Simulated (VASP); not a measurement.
# TaGa3 (I4/mmm) in VASP: single point with PBEsol

Aim: the single point of TaGa3 with PBEsol.

All numbers are computed with VASP 6.6.1; they aren't measurements. Logs are shortened: lines on timing, memory, paths and dates and some standing lists are left out, and cuts for length are marked.

## 1. The cell of the first run

Symmetry: I4/mmm, No. 139, tetragonal system. Conventional cell: a = 3.776 Å, b = 3.776 Å, c = 8.636 Å, α = 90.00°, β = 90.00°, γ = 90.00°. Ta (site symmetry 4/mmm) has 12 Ga at 2.67 to 2.87 Å within 3.5 Å. Ga (site symmetry 4/mmm) has 4 Ta at 2.67 Å and 8 Ga at 2.87 Å within 3.5 Å. Ga (site symmetry -4m2) has 8 Ga at 2.67 to 2.87 Å and 4 Ta at 2.87 Å within 3.5 Å.

## 2. Single point, PBEsol

Input file INCAR:

```
SYSTEM = TaGa3
ALGO = Fast ; EDIFF = 1E-7
ENCUT = 520 ; GGA = PS
ISIF = 2 ; ISMEAR = 0
LASPH = .TRUE. ; LCHARG = .FALSE.
LREAL = .FALSE. ; LWAVE = .FALSE.
NBANDS = 33 ; NELM = 60
PREC = Accurate ; SIGMA = 0.1
```

Input file KPOINTS:

```
k-points
0
G
  16 16 16
  0 0 0
```

Input file POSCAR:

```
TaGa3
1.0
   -1.8880599960      1.8880599960      4.3180585115
    1.8880599960     -1.8880599960      4.3180585115
    1.8880599960      1.8880599960     -4.3180585115
Ta Ga
1 3
Direct
    0.0000000000      0.0000000000      0.0000000000
    0.5000000000      0.5000000000      0.0000000000
    0.7500000000      0.2500000000      0.5000000000
    0.2500000000      0.7500000000      0.5000000000
```

Potentials or basis: VASP PAW PBE potentials, release 64 (Ta_pv, Ga_d).

Started as:

```sh
$ cat potpaw_PBE.64/Ta_pv/POTCAR potpaw_PBE.64/Ga_d/POTCAR > POTCAR
$ mpirun -np 1 vasp_std > vasp.out
```

OUTCAR:

```text
SYSTEM = TaGa3
   EDIFF = 1E-7
   ENCUT = 520
   GGA = PS
   ISIF = 2
   ISMEAR = 0
   LASPH = .TRUE.
   LREAL = .FALSE.
   NELM = 60
   PREC = Accurate

 ion  position               nearest neighbor table
   1  0.000  0.000  0.000-   2 2.67   2 2.67   2 2.67   2 2.67   4 2.87   3 2.87   4 2.87   4 2.87
                             3 2.87   3 2.87   4 2.87   3 2.87
   2  0.500  0.500  0.000-   1 2.67   1 2.67   1 2.67   1 2.67   4 2.87   3 2.87   4 2.87   3 2.87
                             4 2.87   4 2.87   3 2.87   3 2.87
   3  0.750  0.250  0.500-   4 2.67   4 2.67   4 2.67   4 2.67   2 2.87   1 2.87   2 2.87   1 2.87
                             2 2.87   2 2.87   1 2.87   1 2.87
   4  0.250  0.750  0.500-   3 2.67   3 2.67   3 2.67   3 2.67   2 2.87   1 2.87   2 2.87   2 2.87
                             1 2.87   1 2.87   2 2.87   1 2.87

  LATTYP: Found a body centered tetragonal cell.
 ALAT       =     3.7761199920
 C/A-ratio  =     2.2870345861

  Lattice vectors:

 A1 = (  -1.8880599960,   1.8880599960,   4.3180585115)
 A2 = (   1.8880599960,  -1.8880599960,   4.3180585115)
 A3 = (   1.8880599960,   1.8880599960,  -4.3180585115)

Analysis of symmetry for initial positions (statically):
=====================================================================
 Subroutine PRICEL returns:
 Original cell was already a primitive cell.

 Routine SETGRP: Setting up the symmetry group for a
 body centered tetragonal supercell.

 Subroutine GETGRP returns: Found 16 space group operations
 (whereof 16 operations were pure point group operations)
 out of a pool of 16 trial point group operations.

The static configuration has the point symmetry D_4h.

Analysis of symmetry for dynamics (positions and initial velocities):
=====================================================================
 Subroutine PRICEL returns:
 Original cell was already a primitive cell.

 Routine SETGRP: Setting up the symmetry group for a
 body centered tetragonal supercell.

 Subroutine GETGRP returns: Found 16 space group operations
 (whereof 16 operations were pure point group operations)
 out of a pool of 16 trial point group operations.

The dynamic configuration has the point symmetry D_4h.

 Subroutine INISYM returns: Found 16 space group operations
 (whereof 16 operations are pure point group operations),
 and found     1 'primitive' translations

----------------------------------------------------------------------------------------

[... 97 lines left out ...]
   LREAL  =      F    real-space projection
   EDIFFG = 0.1E-05   stopping-criterion for IOM
   NSW    =      0    number of steps for IOM
   IBRION =     -1    ionic relax: 0-MD 1-quasi-New 2-CG
   NFREE  =      0    steps in history (QN), initial steepest desc. (CG)
   ISIF   =      2    stress and relaxation
   ISYM   =      2    0-nonsym 1-usesym 2-fastsym
   POTIM  = 0.5000    time-step for ionic-motion
   TEBEG  =    0.0;   TEEND  =   0.0 temperature during run
   PSTRESS=    0.0 pullay stress
   NELECT =      50.0000    total number of electrons
   NUPDOWN=      -1.0000    fix difference up-down
   EMIN   =  10.00;   EMAX   =-10.00  energy-range for DOS
   EFERMI =   0.00;   METHOD = LEGACY
   ISMEAR =     0;   SIGMA  =   0.10  broadening in eV -4-tet -1-fermi 0-gaus
   EFERMI_NEDOS =   21; number of points for ismear=-14 and -15
   IALGO  =     68    algorithm
   IMIX   =      4    mixing-type and parameters
     AMIX     =   0.40;   BMIX     =  1.00
     AMIX_MAG =   1.60;   BMIX_MAG =  1.00
  volume/ion in A,a.u.               =      15.39       103.88
  Fermi-wavevector in a.u.,A,eV,Ry     =   1.527348  2.886270 31.739580  2.332793
  Thomas-Fermi vector in A             =   2.635257
   LORBIT       =      0    0 simple, 1 ext, 2 COOP (PROOUT), +10 PAW based schemes
   GGA     = PS    functional components
   LHFCALC =     F    Hartree Fock is set to
   AEXX    =    0.0000 exact exchange contribution
   IVDW    =     0    specifies the selected vdW correction
   LEPSILON=     F    determine dielectric tensor
   LRPA    =     F    only Hartree local field effects (RPA)
 non-spin polarized calculation
 RMM-DIIS sequential band-by-band and
 Gauss-broadening in eV      SIGMA  =   0.10
  energy-cutoff  :      520.00
  volume of cell :       61.57
 maximum number of plane-waves:      1674
 NGX is ok and might be reduce to    40
   NGX = 19   NGY = 19   NGZ = 19

 number of electron      49.9999998 magnetization

 Free energy of the ion-electron system (eV)
  ---------------------------------------------------
  ext. energy  EPLUGINS =         0.00000000
  ---------------------------------------------------
  free energy    TOTEN  =       -23.51095779 eV

  energy without entropy =      -23.50674058  energy(sigma->0) =      -23.50884918

 E-fermi :   7.8107     XC(G=0): -12.5899

 val. band max:        7.7947449843   @ k =  -0.3750   0.3125  -0.0000
 cond. band min:       7.8254482637   @ k =  -0.4375   0.5000   0.2500
 fundamental gap:      0.0307032793
 Fermi energy:         7.8107343790

 k-point     1 :       0.0000    0.0000    0.0000
  band No.  band energies     occupation
      1     -27.0665      2.00000
      2     -27.0665      2.00000
      3     -26.8735      2.00000
      4      -7.8644      2.00000
      5      -7.7686      2.00000
      6      -7.7211      2.00000
[... 853 lines left out ...]
     32      12.8754      0.00000
     33      13.5104      0.00000

 [... further k-points ...]

------------------------ aborting loop because EDIFF is reached ----------------------------------------

  FORCE on cell =-STRESS in cart. coord.  units (eV):
  Direction    XX          YY          ZZ          XY          YZ          ZX
  --------------------------------------------------------------------------------------
  -------------------------------------------------------------------------------------
  Total        0.0951688      0.0951688      0.0767417      0.0000000     -0.0000000      0.0000000
  in kB        2.4764255      2.4764255      1.9969248      0.0000000     -0.0000000      0.0000000
  external PRESSURE =       2.3165919 kB  Pullay stress =       0.0000000 kB

 VOLUME and BASIS-vectors are now :
 -----------------------------------------------------------------------------
  energy-cutoff  :      520.00
  volume of cell :       61.57
      direct lattice vectors                 reciprocal lattice vectors
    -1.888059996  1.888059996  4.318058512     0.000000000  0.264822093  0.115792780
     1.888059996 -1.888059996  4.318058512     0.264822093  0.000000000  0.115792780
     1.888059996  1.888059996 -4.318058512     0.264822093  0.264822093  0.000000000

 POSITION                                       TOTAL-FORCE (eV/Angst)
 -----------------------------------------------------------------------------------
      0.00000      0.00000      0.00000        -0.000000      0.000000      0.000000
      0.00000      0.00000      4.31806        -0.000000      0.000000      0.000000
      0.00000      1.88806      2.15903         0.000000     -0.000000      0.000000
      1.88806      0.00000      2.15903        -0.000000      0.000000     -0.000000
 -----------------------------------------------------------------------------------
    total drift:                               -0.000000     -0.000000      0.000000

  FREE ENERGIE OF THE ION-ELECTRON SYSTEM (eV)
  ---------------------------------------------------
  free  energy   TOTEN  =       -23.5109577870 eV

  energy  without entropy=      -23.5067405816  energy(sigma->0) =      -23.50884918
```

stdout:

```text
POSCAR found type information on POSCAR TaGa
 POSCAR found :  2 types and       4 ions
 scaLAPACK will be used
 -----------------------------------------------------------------------------
|                                                                             |
|                                                                             |
|     You enforced a specific xc type in the INCAR file but a different       |
|     I HOPE YOU KNOW WHAT YOU ARE DOING!                                     |
|                                                                             |
 -----------------------------------------------------------------------------

 LDA part: xc-table for (Slater+PW92), standard interpolation
 POSCAR, INCAR and KPOINTS ok, starting setup
 FFT: planning ... GRIDC
 FFT: planning ... GRID_SOFT
 FFT: planning ... GRID
 WAVECAR not read
 entering main loop
WARNING in EDDRMM: call to ZHEGV failed, returncode =   8  4     27
WARNING in EDDRMM: call to ZHEGV failed, returncode =   8  4     31
WARNING in EDDRMM: call to ZHEGV failed, returncode =   8  4     27
WARNING in EDDRMM: call to ZHEGV failed, returncode =   8  4     27
WARNING in EDDRMM: call to ZHEGV failed, returncode =   8  4     26
WARNING in EDDRMM: call to ZHEGV failed, returncode =   8  4     29
WARNING in EDDRMM: call to ZHEGV failed, returncode =   8  4     28
WARNING in EDDRMM: call to ZHEGV failed, returncode =   8  4     29
 num prob RMM:  16    -0.235109578761E+02   -0.11545E-06   -0.43785E-07 23691   0.413E-03    0.205E-03
WARNING in EDDRMM: call to ZHEGV failed, returncode =   8  4     28
WARNING in EDDRMM: call to ZHEGV failed, returncode =   8  4     28
 num prob WARNING in EDDRMM: call to ZHEGV failed, returncode =   8  4     27
WARNING in EDDRMM: call to ZHEGV failed, returncode =   8  4     27
```

Run time: 25 min. Hardware: 1 thread of Intel Xeon Platinum 8488C (Sapphire Rapids), shared host; peak memory 0.7 GiB.

Results:

| Item | Value |
| --- | --- |
| Free energy | -23.5110 eV |
| Pressure | 0.2 GPa |
| Band gap on the k mesh | zero (bands 25 and 26 overlap by 0.68 eV) |

Caveat: the PAW data sets were made with another functional, which shifts forces and pressure a little; spin-orbit coupling is left out, which moves the levels of the heavy elements.

The gap in the log of VASP goes by the Fermi energy; the results here count the filled bands.